If resistivity puts the gap of FeSi at 56 meV, can a density-functional calculation recover it, and does a functional known for opening gaps help? The measured side comes from "Evidence for direct and indirect gap in FeSi from electron tunneling spectroscopy" (2020, arXiv:2010.10838); the calculations were run with VASP 6.6.1.

**(a)** What does the 56 meV stand for, and how firm is it?

*Solution.* The paper takes the value from earlier resistivity work on the same single crystal.

| quantity, as the paper describes it | measured | unit | conditions | method | source |
| --- | --- | --- | --- | --- | --- |
| gap: transport (indirect) gap from resistivity | ≈0.056 (printed as 56 meV) | eV | – | electrical resistivity | earlier work, as cited there |

This is a gap fitted to thermally activated conduction, not a distance between two observed band edges. The paper treats it as the full width of the indirect gap and finds that it correlates with the dip seen at 4.2 K with a Pt-Rh tip. In the difference between the 4.2 K and 300 K curves, the maxima beside that dip are about 110 meV apart. The authors read them as peaks at the gap edges, yet it is the width of the dip that they compare with the 56 meV; a Schottky barrier alters its shape, so the spectra do not fix the gap closely. The conductance stays finite throughout, so the authors consider "pseudogap" the more fitting word.

Published values run from about 50 to about 110 meV, depending on the method. For this crystal, susceptibility gives about 95 or 103 meV, depending on the fit, and the paper relates this to a larger, direct gap. States inside the gap could lower the resistivity value, and FeSi does turn metallic at the lowest temperatures, though microanalysis found no second phase and the resistivity ratio between 5 K and 300 K, 5×10³, was taken as a sign of quality.

**(b)** Choose the levels and set up the runs.

*Solution.* LDA and PBE give the plain band picture at the lowest expected cost. r2SCAN usually widens gaps somewhat, and TB-mBJ is a potential built to open them, without the price of a hybrid. Hybrid gaps were planned too but did not finish in time.

All four levels use one cell, relaxed with PBEsol. In the LDA input, `KPOINTS_OPT` adds points along symmetry lines to the 8×8×8 mesh. There is no spin polarization and no spin-orbit coupling.

Input:

```
=== INCAR ===
SYSTEM = FeSi
  PREC = Accurate
  ENCUT = 520
  EDIFF = 1E-6
  ISMEAR = 0
  SIGMA = 0.03
  LREAL = .False.
  LASPH = .True.
  NELM = 80
  ALGO = Fast
  ISIF = 2
  LWAVE = .False.
  LCHARG = .False.
  LMAXMIX = 4
  NBANDS = 34
  KPAR = 2
=== KPOINTS ===
Automatic mesh
0
Gamma
  8 8 8
  0 0 0
=== KPOINTS_OPT ===
explicit points
128
Reciprocal
 0.0000000000  0.0000000000  0.0000000000 1
 0.0000000000  0.0555555556  0.0000000000 1
 0.0000000000  0.1111111111  0.0000000000 1
 0.0000000000  0.1666666667  0.0000000000 1
 0.0000000000  0.2222222222  0.0000000000 1
 0.0000000000  0.2777777778  0.0000000000 1
[...]
=== POSCAR ===
FeSi
1.0
    4.4062665076      0.0000000000      0.0000000000
   -0.0000000000      4.4062665076      0.0000000000
    0.0000000000     -0.0000000000      4.4062665076
  Fe              Si
     4     4
Direct
     0.1372158926830286    0.1372158926830286    0.1372158926830286
     0.3627841073169713    0.8627841073169714    0.6372158926830286
     0.6372158926830286    0.3627841073169713    0.8627841073169714
     0.8627841073169714    0.6372158926830286    0.3627841073169713
     0.8410393182158028    0.8410393182158028    0.8410393182158028
     0.6589606817841972    0.1589606817841972    0.3410393182158027
     0.3410393182158027    0.6589606817841972    0.1589606817841972
     0.1589606817841972    0.3410393182158027    0.6589606817841972
=== PAW datasets ===
Fe Si (LDA set)
[the cell comes from an earlier relaxation]
```

Run as:

```
mpirun -np 2 vasp_std > vasp.out
```

Printed output ([...] marks what is left out):

```
--- OSZICAR ---
N       E                     dE             d eps       ncg     rms          rms(c)
[...]
RMM:  20    -0.665203544997E+02    0.92703E-05   -0.14068E-05  3554   0.318E-02    0.114E-02
RMM:  21    -0.665203540118E+02    0.48793E-06   -0.21198E-06  2137   0.850E-03
   1 F= -.66520354E+02 E0= -.66520330E+02  d E =-.472765E-04
--- OUTCAR ---
 The point group associated with its full space group is T   .
 Subroutine INISYM returns: Found 12 space group operations
 Found     45 irreducible k-points:
[...]
 Fermi energy:        10.0846215030
[...]
 val. band max:       10.0257082955   @ k =   0.2500   0.1250   0.1250
 cond. band min:      10.1453909033   @ k =   0.3750   0.1250   0.1250
 fundamental gap:      0.1196826078
[...]
[levels in eV at the symmetry points, from vasprun.xml: the highest filled | the lowest empty]
  Γ     9.7413   9.7413   9.9834   9.9834  |  10.6857  10.6857  10.6857
  M     8.9709   8.9709   9.6582   9.6582  |  10.6588  10.6588  11.3514
  R     9.3395   9.3395   9.3395   9.3395  |  10.4890  10.4890  10.4890
  X     9.6342   9.6342  10.0085  10.0085  |  10.1949  10.1949  11.7906
  valence top 10.0257, conduction bottom 10.1362 over the mesh and all further points
```

Time: 89 s of wall time (2.8 min of CPU time) on 2 MPI ranks of Intel Xeon 6975P-C (Granite Rapids), shared host; peak memory 0.29 GiB.

The last energy change is below `EDIFF`, so the run is converged. The line `fundamental gap` covers the mesh alone and gives 0.120 eV; the last line, which includes the further points, gives 0.11 eV. Reading only the symmetry points would give roughly 0.19 eV, at X. Since the band edges lie at low-symmetry points, a denser mesh could narrow the gap a little more, but not widen it. The smearing of 0.03 eV is not small beside this gap, yet `F` and `E0` differ by only about 0.00002 eV, so hardly any electrons are spread across it.

The PBE run changes only the functional and the datasets.

The input, as changes against the previous one (- removed, + added):

```diff
+INCAR: GGA = PE
-PAW: Fe Si (LDA set)
+PAW: Fe Si (PBE set)
```

Launched with:

```
mpirun -np 2 vasp_std > vasp.out
```

Output ([...] marks what is left out):

```
--- OSZICAR ---
N       E                     dE             d eps       ncg     rms          rms(c)
[...]
RMM:  15    -0.587314994330E+02   -0.25685E-05   -0.52426E-05  3892   0.368E-02    0.271E-02
RMM:  16    -0.587314992079E+02    0.22511E-06   -0.53280E-06  3295   0.146E-02
   1 F= -.58731499E+02 E0= -.58731498E+02  d E =-.213032E-05
--- OUTCAR ---
 The point group associated with its full space group is T   .
 Subroutine INISYM returns: Found 12 space group operations
 Found     45 irreducible k-points:
[...]
 Fermi energy:        10.1748485827
[...]
 val. band max:       10.0944691644   @ k =  -0.1250   0.3750   0.0000
 cond. band min:      10.2552018150   @ k =   0.3750   0.1250   0.1250
 fundamental gap:      0.1607326506
[...]
[levels in eV at the symmetry points, from vasprun.xml: the highest filled | the lowest empty]
  Γ     9.7959   9.7959  10.0436  10.0436  |  10.7829  10.7829  10.7829
  M     9.0427   9.0427   9.7205   9.7205  |  10.7532  10.7532  11.4472
  R     9.3937   9.3937   9.3937   9.3937  |  10.6074  10.6074  10.6074
  X     9.6944   9.6944  10.0869  10.0869  |  10.2923  10.2923  11.8740
  valence top 10.0945, conduction bottom 10.2523 over the mesh and all further points
```

The run used 79 s of wall time (2.4 min of CPU time) on 2 MPI ranks of Intel Xeon 6975P-C (Granite Rapids), shared host; peak memory 0.32 GiB.

Here the mesh and the full set of points differ by only 0.003 eV.

**(c)** Compare, and weigh what could account for any differences.

*Solution.* Every level lies above the measured 56 meV, by very different amounts.

| quantity | level | computed | measured | computed − measured | CPU time in min (processor) |
| --- | --- | --- | --- | --- | --- |
| Fundamental gap (transport, indirect) (eV) | LDA at the PBEsol cell | 0.11 | ≈0.056 | +0.055 | 2.8 (Xeon 6975P) |
|  | PBE at the PBEsol cell | 0.16 |  | +0.10 | 2.4 (Xeon 6975P) |
|  | r2SCAN at the PBEsol cell | 0.32 |  | +0.26 | 7.6 (Xeon 6975P) |
|  | TB-mBJ at the PBEsol cell | 0.37 |  | +0.31 | 4.4 (Xeon 6975P) |

The runs hold the nuclei still. Zero-point motion lowers a real gap, by a rough rule of 0.02 to 0.1 eV in such compounds, so the static gap to aim at is about 0.08 to 0.16 eV. Warming to 300 K would take a further 0.05 to 0.1 eV, but a gap that shrinks linearly with temperature leaves the slope of an activation plot unchanged, so most of this should not enter the fitted value, unless the fit reaches towards the crossover to a metal near 300 K.

The cell also matters. PBEsol gives a = 4.406 Å, whereas the usual measured value, as recalled, is 4.49 Å. A cell almost 2 % too short strengthens the hybridization that opens the gap; a rough estimate is an excess of a few hundredths of an eV. Spin-orbit coupling in iron's 3d bands should change less than that.

LDA falls inside the static range; PBE sits at its upper edge, and inside it once the short cell is allowed for. Both are therefore compatible with experiment, and the 0.05 eV between them cannot rank them. r2SCAN and TB-mBJ remain too wide after both corrections, even if the published upper value of 110 meV is taken as the target. Only if the full warming shift counted as well would r2SCAN come within reach of that upper value; LDA would then lie slightly below the range built on 56 meV. r2SCAN also needed about three times the CPU time of PBE, though with a different solver setting.

Correlation is a further likely cause, argued here rather than computed. Strong repulsion among the d electrons narrows the bands around the gap, and with them the gap itself, an effect that none of these four levels contains. TB-mBJ and r2SCAN push the other way. How much correlation contributes is open: LDA's whole excess is 0.055 eV, so vibrations, cell and correlation cannot all act at full strength there, unless LDA's usual tendency to narrow gaps hides part of them.

The paper's second gap gives a further check. The smallest computed direct gaps are 0.15 eV in LDA, 0.17 in PBE, 0.33 in r2SCAN and 0.39 in TB-mBJ, all above the susceptibility values, though the zero-point range would cover the excess in LDA and PBE. They exceed the indirect gaps by only 0.01 to 0.04 eV, while the paper favours a model in which the direct gap is much the larger. This does not refute the model, whose direct gap belongs to the conduction-electron part of the density of states. The computed gaps alone do not tell the orbital character of the band edges; a projection onto Fe d and the remaining states would show whether the bands contain two such gaps.
